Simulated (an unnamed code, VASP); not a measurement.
# Cross-check of Si (amorphous Si) between VASP and the unnamed code

Aim: how closely do two programs agree when they are given the same cell, functional and k mesh? Of the first pair: The structure shown is the start of the unnamed-code relaxation below; VASP solves that cell, so the two are compared at the walk's first step.

Method: plane waves, with VASP 6.6.1 beside it; LDA, in the unnamed code.

### 1. The structure

The cell holds 132 atoms: 132 Si. Cell: a = 13.885 Å, b = 14.192 Å, c = 14.002 Å, α = 88.2°, β = 90.2°, γ = 89.0°. As first built, before any earlier steps moved the atoms or strained the cell (in the runner's words): 132 atoms (132 Si) placed at random at 2.26 g/cm^3, melted at 2500 K for 20 ps at fixed volume with the modified Tersoff potential (Kumagai, Izumi, Hara and Sakai, Comput. Mater. Sci. 39, 457 (2007)). Quenched from 2500 K to 300 K at 20 K/ps and fixed volume, held 5 ps. The density is a measured one.

### 2. The unnamed code: relaxation, LDA

The unnamed code runs on its default PAW (the set named soft_2) files.

The two programs are compared at the cell with which this relaxation starts, whose forces are those of its first step.

input.yaml

```yaml
crystal:
  lattice:
    - [13.88471, 0.12192, -0.01994]
    - [0.12192, 14.18971, 0.22035]
    - [-0.01994, 0.22035, 13.99979]
  atoms:
    - { symbol: Si, position: [0.09968, 0.18928, 0.36417] }
    - { symbol: Si, position: [0.10461, 0.99989, 0.78969] }
    - { symbol: Si, position: [0.17761, 0.14204, 0.14718] }
    - { symbol: Si, position: [0.22639, 0.30118, 0.13881] }
    - { symbol: Si, position: [0.64411, 0.76276, 0.15471] }
    - { symbol: Si, position: [0.6985, 0.07368, 0.08294] }
    - { symbol: Si, position: [0.79695, 0.82478, 0.18072] }
    - { symbol: Si, position: [0.72873, 0.79656, 0.76607] }
    - { symbol: Si, position: [0.913, 0.72336, 0.90423] }
    - { symbol: Si, position: [0.83424, 0.15425, 0.68358] }
    - { symbol: Si, position: [0.70609, 0.10786, 0.90805] }
    - { symbol: Si, position: [0.24298, 0.14079, 0.59511] }
    - { symbol: Si, position: [0.34869, 0.61869, 0.58444] }
    - { symbol: Si, position: [0.99135, 0.47367, 0.83169] }
    - { symbol: Si, position: [0.59765, 0.50279, 0.12766] }
    - { symbol: Si, position: [0.98147, 0.99317, 0.51209] }
    - { symbol: Si, position: [0.25665, 0.1521, 0.91031] }
    - { symbol: Si, position: [0.4427, 0.18859, 0.41582] }
    - { symbol: Si, position: [0.37332, 0.90199, 0.60573] }
    - { symbol: Si, position: [0.0363, 0.87975, 0.18164] }
    - { symbol: Si, position: [0.25984, 0.30682, 0.55744] }
    - { symbol: Si, position: [0.9216, 0.71974, 0.56145] }
    - { symbol: Si, position: [0.07353, 0.74239, 0.83119] }
    - { symbol: Si, position: [0.9638, 0.11633, 0.05242] }
    - { symbol: Si, position: [0.16968, 0.80046, 0.95898] }
    - { symbol: Si, position: [0.8429, 0.98598, 0.10925] }
    - { symbol: Si, position: [0.98219, 0.25378, 0.47783] }
    - { symbol: Si, position: [0.23315, 0.66279, 0.03313] }
    - { symbol: Si, position: [0.44821, 0.94025, 0.4589] }
    - { symbol: Si, position: [0.96066, 0.86513, 0.6206] }
[... 96 atom lines left out ...]
    - { symbol: Si, position: [0.22518, 0.53184, 0.67515] }
    - { symbol: Si, position: [0.53804, 0.86759, 0.2329] }
    - { symbol: Si, position: [0.09674, 0.39094, 0.06848] }
    - { symbol: Si, position: [0.63491, 0.01264, 0.79113] }
    - { symbol: Si, position: [0.86436, 0.12911, 0.85131] }
    - { symbol: Si, position: [0.27778, 0.37339, 0.71545] }
kpoints:
  mp_grid: { grid: [1, 1, 1] }
hamiltonian:
  xc: lda
scf:
  occupations: { method: gaussian, width: 0.05 }
output:
  forces: true
  eigenvalues: true
  stress: true
relax:
  f_tol: 0.05
  max_steps: 70
```

Command:

```sh
$ dft run input.yaml --threads 4 --pin off --max-ram 8192MiB --backend cpu --events-out ev --progress --plain --runs-dir out
```

Numbers of over 12 decimals in the logs are rounded to 6 here.

Output:

```text
Warning: output.stress: scf.convergence.dr2_threshold = 1e-7 eV (the SCF's general default) is looser than the 1.08e-8 eV advised for a printed stress (1e-10 eV for each atom of the cell: 132, of which 108 are counted). What an SCF threshold leaves in a stress goes as its square root, and in the free energy as the threshold itself, and one threshold admits the most on a small cell: [figures from the program's tests c [...]
Engine: dft, aarch64-unknown-linux-gnu
Pseudopotentials: kind: paw
Pseudopotential: Si, paw, valence charge 4, recommended cutoff 420 eV (normal), Si.paw
Functional definition: SPW92
  exchange = slater_x
  correlation = pw_c
Crystal: 132 atoms, lattice volume = 2757.350 Å³
Basis set: ecut = 420 eV, 53881 PW (Γ)
Bands: 396, of which v1, the nominal top of the filled ones, is band 264 counted from 1 (263 counted from 0)
Symmetry: 1 space group operations
Space group: P1 (ITA 1), of the structure as read, at distance tolerance 1.4e-4 Å
k-points: 1
Non-local potential: Si, projectors of the file, l = 0: 2, l = 1: 2, l = 2: 2
PAW form: soft (Blöchl's): semilocal exchange-correlation on the pseudo side does not see the compensation charge
PAW frozen core: Si, regenerated for the run's functional, and the local potential with it (the file was generated under x = pbe(κ = 0.804, μ = 0.219515), c = pbe(β = 0.066725))
PAW one-centre angular grid: Si, 110 points (default); XC on 64 Gauss nodes
Initial density: superposition of atomic densities (neutral atoms: chi_scale 0, normalization atom), corrected by the library's trained network
Initial wavefunctions: pseudopotential atomic-orbital guess
Functional: x = slater, c = lda
SCF iter   1: F=—  HF=-80313.385785 eV  |F-HF|=—  |Δ(HF+E_count)|=         —  Δρ=4.52e-3  dr2=1.07e0  ethr=1.77e-3  ⟨swp⟩=6.0  Hψ=1828  notcnv=0  defer=69
preconditioner: auto → Resta (q_TF=auto, 2.071 Å⁻¹)  ε∞=5.7  [insulator: Δε(μ)=0.255 eV  Ē_g=7.457 eV  σ=0.050 eV  W_gap=1.00  n_scr=430 (ndim 8)  ℏωp=16.2 eV  f_vac=0.001  D(μ)=0.07/eV (n_scr^D=0)  ε∞_Penn≈5.7]
SCF iter   2: F=—  HF=-80313.227812 eV  |F-HF|=—  |Δ(HF+E_count)|=   1.58e-1  Δρ=2.45e-3  dr2=2.33e-1  ethr=2.02e-4  ⟨swp⟩=2.0  Hψ=463  notcnv=0  defer=71
SCF iter   3: F=—  HF=-80313.176964 eV  |F-HF|=—  |Δ(HF+E_count)|=   5.08e-2  Δρ=3.35e-4  dr2=3.58e-3  ethr=4.41e-5  ⟨swp⟩=3.0  Hψ=648  notcnv=0  defer=71
SCF iter   4: F=—  HF=-80313.177216 eV  |F-HF|=—  |Δ(HF+E_count)|=   2.52e-4  Δρ=6.57e-5  dr2=2.41e-4  ethr=6.78e-7  ⟨swp⟩=2.0  Hψ=603  notcnv=0  defer=122
iter 5 did not close the SCF: its close was put off for the readings that it lacked (scf_convergence_deferred on its scf_iter line)
SCF iter   5: F=-80313.177214 eV  HF=-80313.177217 eV  |F-HF|=3.87e-6  |Δ(HF+E_count)|=   1.75e-6  Δρ=1.80e-5  dr2=2.27e-5  ethr=4.57e-8  ⟨swp⟩=3.0  Hψ=583  notcnv=0  defer=122
SCF iter   6: F=-80313.177219 eV  HF=-80313.177220 eV  |F-HF|=5.61e-7  |Δ(HF+E_count)|=   2.42e-6  Δρ=4.84e-6  dr2=1.92e-6  ethr=4.29e-9  ⟨swp⟩=13.0  Hψ=2509  notcnv=0
SCF 1 converged in 6 iterations: F = -80313.177219 eV  dr2 = 1.92e-6
  greatest PAW one-centre occupation: 0.684 electrons in one spin orbital (limit 2), on the Si atom at site 23 (counted from 0), in its partial waves of l = 0
relax step   1: F+E_penalty+E_count = -80313.17721931 eV  Δ(F+E_penalty+E_count) = +0.000e0 eV  max|allowed force component| = 3.388e-1 eV/Å  Δτ_max = 0.0000 Å  (6 SCF iters, dr2 threshold 6.25e-5 eV, accepted)
Initial density: handed on by an earlier stage of this run
Initial wavefunctions: those handed on with the density
iter 1 solved again at ethr=3.11e-5 eV; its pass at ethr=3.10e-3 eV (dr2=1.64e-1 eV) is discarded
SCF iter   1: F=—  HF=-80313.528058 eV  |F-HF|=—  |Δ(HF+E_count)|=         —  Δρ=2.25e-3  dr2=1.66e-1  ethr=3.11e-5  ⟨swp⟩=2.0  Hψ=1093  notcnv=0  defer=122
preconditioner: auto → Resta (q_TF=auto, 2.071 Å⁻¹)  ε∞=5.7  [insulator: Δε(μ)=0.176 eV  Ē_g=7.482 eV  σ=0.050 eV  W_gap=0.99  n_scr=430 (ndim 8)  ℏωp=16.2 eV  f_vac=0.001  D(μ)=2.06/eV (n_scr^D=0)  ε∞_Penn≈5.7]
[...]
- { symbol: Si, position: [0.982889, 0.255130, 0.479870] }
    - { symbol: Si, position: [0.232295, 0.659365, 0.031343] }
    - { symbol: Si, position: [0.447835, 0.940731, 0.458647] }
    - { symbol: Si, position: [0.960382, 0.865061, 0.621284] }
    - { symbol: Si, position: [0.982658, 0.137815, 0.599641] }
    - { symbol: Si, position: [0.915468, 0.245253, 0.955059] }
    - { symbol: Si, position: [0.862066, 0.038756, 0.400918] }
    - { symbol: Si, position: [0.861607, 0.733398, 0.316181] }
    - { symbol: Si, position: [0.959571, 0.625727, 0.051284] }
    - { symbol: Si, position: [0.278755, 0.587559, 0.892770] }
    - { symbol: Si, position: [0.795181, 0.789800, 0.464347] }
    - { symbol: Si, position: [0.306795, 0.045843, 0.211382] }
    - { symbol: Si, position: [0.039168, 0.699833, 0.324560] }
    - { symbol: Si, position: [0.579235, 0.456282, 0.574450] }
    - { symbol: Si, position: [0.657224, 0.266557, 0.889780] }
    - { symbol: Si, position: [0.106158, 0.374513, 0.484866] }
    - { symbol: Si, position: [0.023768, 0.133171, 0.222242] }
    - { symbol: Si, position: [0.403024, 0.463096, 0.340390] }
    - { symbol: Si, position: [0.612426, 0.614641, 0.781969] }
    - { symbol: Si, position: [0.933236, 0.776311, 0.103278] }
    - { symbol: Si, position: [0.933047, 0.997073, 0.250200] }
    - { symbol: Si, position: [0.225337, 0.711767, 0.507436] }
    - { symbol: Si, position: [0.455022, 0.806311, 0.366365] }
    - { symbol: Si, position: [0.479264, 0.569919, 0.026328] }
[...]
- { symbol: Si, position: [0.382635, 0.458100, 0.949093] }
    - { symbol: Si, position: [0.751907, 0.468822, 0.042689] }
    - { symbol: Si, position: [0.222850, 0.528517, 0.674259] }
    - { symbol: Si, position: [0.532197, 0.867056, 0.229420] }
    - { symbol: Si, position: [0.095354, 0.392084, 0.069166] }
    - { symbol: Si, position: [0.639074, 0.017065, 0.790961] }
    - { symbol: Si, position: [0.864256, 0.128144, 0.850618] }
    - { symbol: Si, position: [0.276859, 0.370921, 0.715163] }
```

The job ended after 3.2 min (4 threads of Arm Neoverse V1, shared host; peak memory 2.9 GiB).

In the SCF lines HF is the Harris–Foulkes energy and dr2 the Hartree energy of the density residual, in eV; the loop may stop once dr2 is under the threshold and the program's other checks hold. Hψ counts applications of the Hamiltonian.

### 3. VASP: single point, LDA, start cell, pair 1

The same cell, functional (in two slightly different forms), mesh and smearing now go to VASP, with its own data sets.

Lines of VASP's logs that name or quote its potential files are left out.

INCAR

```
SYSTEM = Si
PREC = Accurate
ENCUT = 400
EDIFF = 1E-06
NELM = 120
ISMEAR = 0
SIGMA = 0.05
LREAL = Auto
ALGO = Normal
GGA = PW92
NBANDS = 356
LORBIT = 11
LWAVE = .FALSE.
LCHARG = .FALSE.
ISIF = 2
LASPH = .TRUE.
GGA_COMPAT = .FALSE.
EFERMI = MIDGAP
```

POSCAR

```
Si
1.0
   13.8847100000      0.1219200000     -0.0199400000
    0.1219200000     14.1897100000      0.2203500000
   -0.0199400000      0.2203500000     13.9997900000
Si
132
Direct
    0.0996768904      0.1892782095      0.3641683271
    0.1046071450      0.9998892605      0.7896875787
    0.1776066699      0.1420406626      0.1471766946
    0.2263892046      0.3011767845      0.1388127891
    0.6441105968      0.7627626143      0.1547072366
    0.6985000865      0.0736774918      0.0829436196
    0.7969519117      0.8247817494      0.1807206081
    0.7287266979      0.7965596392      0.7660692692
    0.9129998765      0.7233579995      0.9042287979
    0.8342431626      0.1542499954      0.6835778124
    0.7060900830      0.1078615867      0.9080502019
    0.2429796236      0.1407881712      0.5951105224
    0.3486873866      0.6186882519      0.5844391145
    0.9913519112      0.4736722138      0.8316906100
    0.5976535161      0.5027871583      0.1276610621
    0.9814698107      0.9931704450      0.5120880671
    0.2566497792      0.1520977648      0.9103067156
    0.4427027176      0.1885873685      0.4158185420
    0.3733176510      0.9019925391      0.6057297929
    0.0363034785      0.8797465713      0.1816435628
    0.2598403491      0.3068200746      0.5574421769
    0.9215996898      0.7197414933      0.5614499689
    0.0735313791      0.7423888445      0.8311896703
    0.9637985037      0.1163267381      0.0524211824
    0.1696780053      0.8004604659      0.9589788072
    0.8429032947      0.9859793094      0.1092478495
    0.9821873965      0.2537797578      0.4778331994
    0.2331523991      0.6627883172      0.0331293293
    0.4482135821      0.9402471505      0.4589035921
    0.9606609132      0.8651288662      0.6205967684
[... 96 atom lines left out ...]
    0.2251772226      0.5318414860      0.6751528960
    0.5380427236      0.8675922384      0.2329002522
    0.0967396607      0.3909393673      0.0684785628
    0.6349094813      0.0126405692      0.7911314917
    0.8643633243      0.1291097756      0.8513117744
    0.2777834389      0.3733890990      0.7154509256
```

KPOINTS

```
Automatic mesh
0
Gamma
1 1 1
0 0 0
```

The projector-augmented-wave data sets are Si (LDA family, release 64).

Command:

```sh
$ export OMP_NUM_THREADS=3
$ mpirun -np 1 vasp_gam
```

Output:

```text
[banner, memory and clock lines left out]
running    1 mpi-ranks, on    1 nodes
[...]
Offloading initialized ...    1 GPUs detected
[...]
|                                                                             |
|               ----> ADVICE to this user running VASP <----                  |
|                                                                             |
|     You enforced a specific xc type in the INCAR file but a different       |
|     [... a line on the potential file left out ...]
|     I HOPE YOU KNOW WHAT YOU ARE DOING!                                     |
|                                                                             |

 LDA part: xc-table for (Slater(with rela. corr.)+PW92), standard interpolation
 POSCAR, INCAR and KPOINTS ok, starting setup
[...]
entering main loop
       N       E                     dE             d eps       ncg     rms          rms(c)
DAV:   1     0.219936684967E+04    0.21994E+04   -0.19422E+05   712   0.105E+03
DAV:   2    -0.480958529071E+03   -0.26803E+04   -0.24977E+04   904   0.196E+02
DAV:   3    -0.765719322657E+03   -0.28476E+03   -0.27775E+03   896   0.583E+01
DAV:   4    -0.774733176514E+03   -0.90139E+01   -0.89254E+01   880   0.124E+01
[...]
DAV:  14    -0.757909461478E+03   -0.13030E-04   -0.57894E-05   824   0.113E-02    0.322E-02
DAV:  15    -0.757909458187E+03    0.32915E-05   -0.18609E-05   856   0.525E-03    0.192E-02
DAV:  16    -0.757909458540E+03   -0.35283E-06   -0.37156E-06   592   0.244E-03
   1 F= -.75790946E+03 E0= -.75790839E+03  d E =-.213389E-02
```

From OUTCAR (step 3):

```text
  FREE ENERGIE OF THE ION-ELECTRON SYSTEM (eV)
  ---------------------------------------------------
  free  energy   TOTEN  =      -757.9094585395 eV

  energy  without entropy=     -757.9073246493  energy(sigma->0) =     -757.90839159
```

The run ends at a pressure of -4.73 GPa, with forces up to 0.36 eV/Å.

### 4. Side by side

Known differences besides the potentials themselves: the two LDA forms differ slightly; the cutoff is 420 eV in the unnamed code and 400 eV in VASP (PREC = Accurate, projectors in real space); VASP's log shows a relativistic correction to its local exchange, the unnamed code's none. Total energies have different zeros and are not compared.

Forces on 9 of the 132 atoms, those with the largest forces and the largest differences (eV/Å; atoms numbered as in POSCAR):

| atom | unnamed code x, y, z | VASP x, y, z |
| --- | --- | --- |
| Si24 | 0.101, 0.050, -0.044 | 0.105, 0.054, -0.048 |
| Si45 | 0.012, 0.119, -0.051 | 0.010, 0.118, -0.046 |
| Si47 | 0.103, 0.171, -0.246 | 0.103, 0.172, -0.247 |
| Si89 | 0.120, -0.018, 0.339 | 0.118, -0.023, 0.339 |
| Si110 | 0.234, -0.030, 0.223 | 0.232, -0.030, 0.222 |
| Si111 | -0.177, -0.036, 0.236 | -0.178, -0.036, 0.235 |
| Si112 | -0.082, -0.215, 0.187 | -0.081, -0.214, 0.186 |
| Si128 | -0.199, -0.222, -0.143 | -0.199, -0.221, -0.144 |
| Si130 | 0.245, 0.200, 0.067 | 0.244, 0.198, 0.066 |

The forces differ by 1.5 meV/Å r.m.s., which is 1.4 % of the r.m.s. force of 0.109 eV/Å (both taken over all components).

### 5. The unnamed code: relaxation, LDA

This run makes the geometry at which the two programs are then compared.

The structure compared here is the end of the unnamed-code relaxation.

This is the run of step 2 again, met here at its other cell.

### 6. VASP: single point, LDA, relaxed atoms in a fixed cell, pair 2

The same cell, functional (in two slightly different forms), mesh and smearing now go to VASP, with its own data sets.

INCAR: that of step 3 with these lines changed.

```diff
@@ -2,3 +2,3 @@
 PREC = Accurate
-ENCUT = 400
+ENCUT = 500
 EDIFF = 1E-06
```

POSCAR

```
Si
1.0
   13.8847100000      0.1219200000     -0.0199400000
    0.1219200000     14.1897100000      0.2203500000
   -0.0199400000      0.2203500000     13.9997900000
Si
132
Direct
    0.1001700000      0.1889500000      0.3630300000
    0.1028900000      0.9977500000      0.7876000000
    0.1797800000      0.1431300000      0.1486400000
    0.2257400000      0.3019200000      0.1378700000
    0.6430800000      0.7660500000      0.1555400000
    0.7013800000      0.0761600000      0.0852900000
    0.7964300000      0.8242200000      0.1841300000
    0.7291700000      0.7938400000      0.7652500000
    0.9175200000      0.7231600000      0.9077300000
    0.8363800000      0.1541000000      0.6838800000
    0.7080300000      0.1101300000      0.9089000000
    0.2420200000      0.1398700000      0.5943600000
    0.3461200000      0.6195100000      0.5852300000
    0.9921100000      0.4718100000      0.8285700000
    0.5979800000      0.5046100000      0.1270600000
    0.9829300000      0.9929300000      0.5139100000
    0.2539500000      0.1473200000      0.9097500000
    0.4406900000      0.1878500000      0.4149400000
    0.3717600000      0.9012300000      0.6046300000
    0.0342400000      0.8807100000      0.1828900000
    0.2564300000      0.3056900000      0.5557000000
    0.9208400000      0.7217000000      0.5607300000
    0.0777400000      0.7423400000      0.8338000000
    0.9666900000      0.1120500000      0.0504100000
    0.1748200000      0.7993600000      0.9600300000
    0.8423900000      0.9846900000      0.1090300000
    0.9828900000      0.2551300000      0.4798700000
    0.2323000000      0.6593700000      0.0313400000
    0.4478400000      0.9407300000      0.4586500000
    0.9603800000      0.8650600000      0.6212800000
[... 96 atom lines left out ...]
    0.2228500000      0.5285200000      0.6742600000
    0.5322000000      0.8670600000      0.2294200000
    0.0953500000      0.3920800000      0.0691700000
    0.6390700000      0.0170700000      0.7909600000
    0.8642600000      0.1281400000      0.8506200000
    0.2768600000      0.3709200000      0.7151600000
```

KPOINTS is that of step 3.

Output:

```text
[banner, memory and clock lines left out]
running    1 mpi-ranks, on    1 nodes
[...]
Offloading initialized ...    1 GPUs detected
[...]
[... a notice as in an earlier step ...]

 LDA part: xc-table for (Slater(with rela. corr.)+PW92), standard interpolation
 POSCAR, INCAR and KPOINTS ok, starting setup
[...]
entering main loop
       N       E                     dE             d eps       ncg     rms          rms(c)
DAV:   1     0.246591332252E+04    0.24659E+04   -0.22280E+05   712   0.126E+03
DAV:   2    -0.447801798826E+03   -0.29137E+04   -0.27276E+04   896   0.212E+02
DAV:   3    -0.765472586795E+03   -0.31767E+03   -0.30957E+03   896   0.618E+01
DAV:   4    -0.775986643747E+03   -0.10514E+02   -0.10396E+02   880   0.132E+01
[...]
DAV:  14    -0.758328571335E+03   -0.10793E-04   -0.77967E-05   816   0.132E-02    0.346E-02
DAV:  15    -0.758328570077E+03    0.12581E-05   -0.21035E-05   872   0.558E-03    0.200E-02
DAV:  16    -0.758328570136E+03   -0.59631E-07   -0.36242E-06   632   0.255E-03
   1 F= -.75832857E+03 E0= -.75832698E+03  d E =-.317515E-02
```

From OUTCAR (step 6):

```text
  FREE ENERGIE OF THE ION-ELECTRON SYSTEM (eV)
  ---------------------------------------------------
  free  energy   TOTEN  =      -758.3285701365 eV

  energy  without entropy=     -758.3253949870  energy(sigma->0) =     -758.32698256
```

The run ends at a pressure of -3.98 GPa, with forces up to 0.045 eV/Å.

### 7. Differences

What differs besides the data sets and the points named for the pairs above, as far as they apply: the cutoff is 420 eV in the unnamed code and 500 eV in VASP (PREC = Accurate, projectors in real space). Total energies have different zeros and are not compared.

Both answers:

| quantity | unnamed code | VASP | difference |
| --- | --- | --- | --- |
| pressure (GPa) | -3.97 | -3.98 | +0.01 |
| gap on the k mesh (eV) | 0.169 | 0.170 | 0.000 |

The largest component of a force difference here is 9 meV/Å. A gap on the mesh is an upper bound, since the band edges may lie between its points.

### 8. Results

```
r.m.s. force difference (single point, LDA, start cell, pair 1)                            : 1.5 meV/Å
difference in gap on the k mesh (single point, LDA, relaxed atoms in a fixed cell, pair 2) : -4.4e-4 eV
```

In words: The r.m.s. force difference is 1.5 meV/Å (single point, LDA, start cell, pair 1), within the 12 meV/Å picked in this series as the mark of a large difference. Such differences can come from data sets, numerical settings and the points named under the comparisons, not from the functional's error against experiment.

[Lines on the potential files, build, host, timing and source positions are cut from VASP's logs without a mark.]

[Logs are printed without paths, hosts, clocks, repeated set-up lines and the standing remarks that a program may print on its own settings, such as how far it seeks lower states.]

[Hosts, paths, dates, database ids (printed as entryN), source tags and the programs' standing remarks are cut or masked in the printed files.]

[VASP runs that did not converge can be left out without a line of their own.]
